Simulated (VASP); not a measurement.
# NbRh (P4/mmm) in VASP: single point with r2SCAN

Aim: the single point of NbRh with r2SCAN.

Program: VASP 6.6.1. These are calculated values, not measurements. Logs are shortened: lines on timing, memory, paths and dates and some standing lists are left out, and cuts for length are marked.

### Step 1. The cell of the first run

The structure is tetragonal, space group P4/mmm (No. 123). The conventional cell has a = 2.842 Å, b = 2.842 Å, c = 3.809 Å, α = 90.00°, β = 90.00°, γ = 90.00°. Nb (site symmetry 4/mmm) has 8 Rh at 2.77 Å and 4 Nb at 2.84 Å within 3.6 Å. Rh (site symmetry 4/mmm) has 8 Nb at 2.77 Å and 4 Rh at 2.84 Å within 3.6 Å.

### Step 2. Single point, r2SCAN, collinear spin, ferromagnetic start

POSCAR reads:

```
NbRh
1.0
    2.8420000000      0.0000000000      0.0000000000
    0.0000000000      2.8420000000      0.0000000000
    0.0000000000      0.0000000000      3.8090000000
Nb Rh
1 1
Direct
    0.0000000000      0.0000000000      0.0000000000
    0.5000000000      0.5000000000      0.5000000000
```

INCAR.step1 reads:

```
PREC = Accurate
ENCUT = 520
ISMEAR = -1
SIGMA = 0.03
LREAL = False
LASPH = True
NELM = 150
ISPIN = 2
MAGMOM = 0.2 0.2
NUPDOWN = 0.4
LMAXMIX = 4
NBANDS = 25
GGA = PE
ALGO = Normal
EDIFF = 1E-4
LWAVE = True
LCHARG = False
```

INCAR.step2 reads:

```
PREC = Accurate
ENCUT = 520
EDIFF = 1E-6
ISMEAR = -1
SIGMA = 0.03
LREAL = False
LASPH = True
NELM = 150
ALGO = Normal
ISIF = 2
LWAVE = False
LCHARG = True
ISPIN = 2
MAGMOM = 0.2 0.2
LORBIT = 11
NUPDOWN = 0.4
LMAXMIX = 4
METAGGA = R2SCAN
LMIXTAU = True
LELF = True
LVHAR = True
NBANDS = 25
ISTART = 1
```

KPOINTS reads:

```
Automatic mesh
0
Gamma
  14 14 10
```

Potentials or basis: VASP PAW PBE potentials, release 64 (Nb_sv, Rh_pv).

Started as:

```console
cat potpaw_PBE.64/Nb_sv/POTCAR potpaw_PBE.64/Rh_pv/POTCAR > POTCAR
cp INCAR.step1 INCAR
mpirun -np 1 vasp_std > vasp.out
cp INCAR.step2 INCAR
mpirun -np 1 vasp_std > vasp.out
```

OUTCAR:

```text
PREC = Accurate
   ENCUT = 520
   EDIFF = 1E-6
   ISMEAR = -1
   LREAL = False
   LASPH = True
   NELM = 150
   ISIF = 2
   ISPIN = 2
   LORBIT = 11
   NUPDOWN = 0.4
   METAGGA = R2SCAN
   ISTART = 1

 ion  position               nearest neighbor table
   1  0.000  0.000  0.000-   2 2.77   2 2.77   2 2.77   2 2.77   2 2.77   2 2.77   2 2.77   2 2.77

   2  0.500  0.500  0.500-   1 2.77   1 2.77   1 2.77   1 2.77   1 2.77   1 2.77   1 2.77   1 2.77

  LATTYP: Found a simple tetragonal cell.
 ALAT       =     2.8420000000
 C/A-ratio  =     1.3402533427

  Lattice vectors:

 A1 = (   2.8420000000,   0.0000000000,   0.0000000000)
 A2 = (   0.0000000000,   2.8420000000,   0.0000000000)
 A3 = (   0.0000000000,   0.0000000000,   3.8090000000)

Analysis of symmetry for initial positions (statically):
=====================================================================
 Subroutine PRICEL returns:
 Original cell was already a primitive cell.

 Routine SETGRP: Setting up the symmetry group for a
 simple tetragonal supercell.

 Subroutine GETGRP returns: Found 16 space group operations
 (whereof 16 operations were pure point group operations)
 out of a pool of 16 trial point group operations.

The static configuration has the point symmetry D_4h.

Analysis of symmetry for dynamics (positions and initial velocities):
=====================================================================
 Subroutine PRICEL returns:
 Original cell was already a primitive cell.

 Routine SETGRP: Setting up the symmetry group for a
 simple tetragonal supercell.

 Subroutine GETGRP returns: Found 16 space group operations
 (whereof 16 operations were pure point group operations)
 out of a pool of 16 trial point group operations.

The dynamic configuration has the point symmetry D_4h.

Analysis of structural, dynamic, and magnetic symmetry:
=====================================================================
 Subroutine PRICEL returns:
 Original cell was already a primitive cell.

 Routine SETGRP: Setting up the symmetry group for a
 simple tetragonal supercell.

 Subroutine GETGRP returns: Found 16 space group operations
 (whereof 16 operations were pure point group operations)
 out of a pool of 16 trial point group operations.

The overall configuration has the point symmetry D_4h.

 Subroutine INISYM returns: Found 16 space group operations
 (whereof 16 operations are pure point group operations),
 and found     1 'primitive' translations

----------------------------------------------------------------------------------------

                                     Primitive cell

  volume of cell :      30.7652

  direct lattice vectors                    reciprocal lattice vectors
     2.842000000  0.000000000  0.000000000     0.351864884  0.000000000  0.000000000
     0.000000000  2.842000000  0.000000000     0.000000000  0.351864884  0.000000000
     0.000000000  0.000000000  3.809000000     0.000000000  0.000000000  0.262536099

  length of vectors
     2.842000000  2.842000000  3.809000000     0.351864884  0.351864884  0.262536099

  position of ions in fractional coordinates (direct lattice)
     0.000000000  0.000000000  0.000000000
     0.500000000  0.500000000  0.500000000

  ion indices of the primitive-cell ions
   primitive index   ion index
                 1           1
                 2           2

----------------------------------------------------------------------------------------

 KPOINTS: Automatic mesh

Automatic generation of k-mesh.
 Grid dimensions read from file:
 generate k-points for:   14   14   10

 Generating k-lattice:

  Cartesian coordinates                     Fractional coordinates (reciprocal lattice)
     0.025133206  0.000000000  0.000000000     0.071428571  0.000000000  0.000000000
     0.000000000  0.025133206  0.000000000     0.000000000  0.071428571  0.000000000
     0.000000000  0.000000000  0.026253610     0.000000000  0.000000000  0.100000000

  Length of vectors
     0.025133206  0.025133206  0.026253610

  Shift w.r.t. Gamma in fractional coordinates (k-lattice)
     0.000000000  0.000000000  0.000000000

 Subroutine IBZKPT returns following result:
 ===========================================

 Found    216 irreducible k-points:

 Following reciprocal coordinates:
            Coordinates               Weight
  0.000000  0.000000  0.000000      1.000000
  0.071429  0.000000  0.000000      4.000000
  0.142857  0.000000  0.000000      4.000000
  0.214286  0.000000  0.000000      4.000000
  0.285714  0.000000  0.000000      4.000000
  0.357143  0.000000  0.000000      4.000000
[... 16 lines left out ...]
  0.285714  0.214286  0.000000      8.000000
  0.357143  0.214286  0.000000      8.000000
 [... further k-points ...]
   k-points           NKPTS =    216   k-points in BZ     NKDIM =    216   number of bands    NBANDS=     25
   number of dos      NEDOS =    301   number of ions     NIONS =      2
   total plane-waves  NPLWV =  16128
   dimension x,y,z NGX =    24 NGY =   24 NGZ =   28
   dimension x,y,z NGXF=    48 NGYF=   48 NGZF=   56
   ions per type =               1   1
   NGX,Y,Z   is equivalent  to a cutoff of  14.04, 14.04, 12.22 a.u.
   NGXF,Y,Z  is equivalent  to a cutoff of  28.08, 28.08, 24.44 a.u.
 SYSTEM =  unknown system
   PREC   = accura    normal or accurate (medium, high low for compatibility)
   ISTART =      1    job   : 0-new  1-cont  2-samecut
   ICHARG =      0    charge: 1-file 2-atom 10-const
   ISPIN  =      2    spin polarized calculation?
   LNONCOLLINEAR =      F non collinear calculations
   LSORBIT =      F    spin-orbit coupling
   LASPH  =      T    aspherical Exc in radial PAW
   ENCUT  =  520.0 eV  38.22 Ry    6.18 a.u.   5.28  5.28  7.08*2*pi/ulx,y,z
   NELM   =    150;   NELMIN=  2; NELMDL=  0     # of ELM steps
   EDIFF  = 0.1E-05   stopping-criterion for ELM
   LREAL  =      F    real-space projection
   EDIFFG = 0.1E-04   stopping-criterion for IOM
   NSW    =      0    number of steps for IOM
   IBRION =     -1    ionic relax: 0-MD 1-quasi-New 2-CG
   NFREE  =      0    steps in history (QN), initial steepest desc. (CG)
   ISIF   =      2    stress and relaxation
   ISYM   =      2    0-nonsym 1-usesym 2-fastsym
   POTIM  = 0.5000    time-step for ionic-motion
   TEBEG  =    0.0;   TEEND  =   0.0 temperature during run
   PSTRESS=    0.0 pullay stress
   NELECT =      28.0000    total number of electrons
   NUPDOWN=       0.4000    fix difference up-down
   EMIN   =  10.00;   EMAX   =-10.00  energy-range for DOS
   EFERMI =   0.00;   METHOD = LEGACY
   ISMEAR =    -1;   SIGMA  =   0.03  broadening in eV -4-tet -1-fermi 0-gaus
   EFERMI_NEDOS =   21; number of points for ismear=-14 and -15
   IALGO  =     38    algorithm
   IMIX   =      4    mixing-type and parameters
     AMIX     =   0.40;   BMIX     =  1.00
     AMIX_MAG =   1.60;   BMIX_MAG =  1.00
  volume/ion in A,a.u.               =      15.38       103.81
  Fermi-wavevector in a.u.,A,eV,Ry     =   1.586504  2.998058 34.245789  2.516995
  Thomas-Fermi vector in A             =   2.685805
   LORBIT       =     11    0 simple, 1 ext, 2 COOP (PROOUT), +10 PAW based schemes
   METAGGA = R2SCAN    functional components
   LHFCALC =     F    Hartree Fock is set to
   AEXX    =    0.0000 exact exchange contribution
   IVDW    =     0    specifies the selected vdW correction
   LEPSILON=     F    determine dielectric tensor
   LRPA    =     F    only Hartree local field effects (RPA)
 spin polarized calculation
  energy-cutoff  :      520.00
  volume of cell :       30.77
 maximum number of plane-waves:       852
 NGX is ok and might be reduce to    24
   NGX = 11   NGY = 11   NGZ = 15

 number of electron      27.9999998 magnetization       0.4000000

 Free energy of the ion-electron system (eV)
  ---------------------------------------------------
  ext. energy  EPLUGINS =         0.00000000
  ---------------------------------------------------
  free energy    TOTEN  =       -49.85701345 eV

  energy without entropy =      -49.85223827  energy(sigma->0) =      -49.85462586

 E-fermi :  11.9597     XC(G=0): -14.5408

 val. band max:       12.2361319731   @ k =   0.1429   0.0714   0.2000
 cond. band min:      11.9643921434   @ k =   0.5000   0.0714   0.3000
 fundamental gap:     -0.2717398297
 Fermi energy:        12.2395879878

 spin component 1

 k-point     1 :       0.0000    0.0000    0.0000
  band No.  band energies     occupation
      1     -44.7651      1.00000
      2     -35.9116      1.00000
      3     -35.6965      1.00000
      4     -35.6965      1.00000
      5     -20.1154      1.00000
      6     -19.5674      1.00000
[... 17 lines left out ...]
     24      29.8772      0.00000
     25      31.4616      0.00000
[... 621 lines left out ...]
      3     -35.8743      1.00000
      4     -35.7738      1.00000
      5     -20.3947      1.00000
      6     -20.0016      1.00000
[... 17 lines left out ...]
     24      30.2872      0.00000
     25      30.3915      0.00000

 [... further k-points ...]

 spin component 2

 k-point     1 :       0.0000    0.0000    0.0000
  band No.  band energies     occupation
      1     -44.5800      1.00000
      2     -35.8275      1.00000
      3     -35.6105      1.00000
      4     -35.6105      1.00000
      5     -19.9291      1.00000
      6     -19.3562      1.00000
[... 17 lines left out ...]
     24      31.6001      0.00000
     25      31.6007      0.00000
[... 621 lines left out ...]
      3     -35.7902      1.00000
      4     -35.6881      1.00000
      5     -20.1624      1.00000
      6     -19.8163      1.00000
[... 17 lines left out ...]
     24      30.4259      0.00000
     25      30.5805      0.00000

 [... further k-points ...]

------------------------ aborting loop because EDIFF is reached ----------------------------------------

  FORCE on cell =-STRESS in cart. coord.  units (eV):
  Direction    XX          YY          ZZ          XY          YZ          ZX
  --------------------------------------------------------------------------------------
  -------------------------------------------------------------------------------------
  Total        0.7311290      0.7311290      1.1552141      0.0000000     -0.0000000      0.0000000
  in kB       38.0754876     38.0754876     60.1608475      0.0000000     -0.0000000      0.0000000
  external PRESSURE =      45.4372743 kB  Pullay stress =       0.0000000 kB

 VOLUME and BASIS-vectors are now :
 -----------------------------------------------------------------------------
  energy-cutoff  :      520.00
  volume of cell :       30.77
      direct lattice vectors                 reciprocal lattice vectors
     2.842000000  0.000000000  0.000000000     0.351864884  0.000000000  0.000000000
     0.000000000  2.842000000  0.000000000     0.000000000  0.351864884  0.000000000
     0.000000000  0.000000000  3.809000000     0.000000000  0.000000000  0.262536099

 POSITION                                       TOTAL-FORCE (eV/Angst)
 -----------------------------------------------------------------------------------
      0.00000      0.00000      0.00000         0.000000      0.000000      0.000000
      1.42100      1.42100      1.90450         0.000000      0.000000      0.000000
 -----------------------------------------------------------------------------------
    total drift:                                0.000000      0.000000     -0.000000

  FREE ENERGIE OF THE ION-ELECTRON SYSTEM (eV)
  ---------------------------------------------------
  free  energy   TOTEN  =       -49.8570134472 eV

  energy  without entropy=      -49.8522382704  energy(sigma->0) =      -49.85462586

 total charge

# of ion       s       p       d       tot
------------------------------------------
    1        2.222   6.023   2.398  10.643
    2        0.472   6.317   7.170  13.959
--------------------------------------------------
tot          2.693  12.340   9.568  24.602

 magnetization (x)

# of ion       s       p       d       tot
------------------------------------------
    1        0.004   0.008   0.211   0.224
    2       -0.001   0.015   0.072   0.086
--------------------------------------------------
tot          0.004   0.023   0.282   0.309
```

Wall time 12 min (1 thread of Intel Xeon 8259CL, shared host); peak memory 0.36 GiB.

What came out:

```yaml
Free_energy: -49.8570 eV
Pressure: 4.5 GPa
Net_moment: 0.40 μB per cell
Site_moments: Nb +0.22; Rh +0.09 μB
Valence_electrons_inside_the_program's_atomic_spheres: Nb 10.64; Rh 13.96
```

Caveat: the cell stands under pressure; the PAW data sets were made with another functional, which shifts forces and pressure a little; the total moment is fixed, so each spin has its own Fermi level and the state may be an excited one.
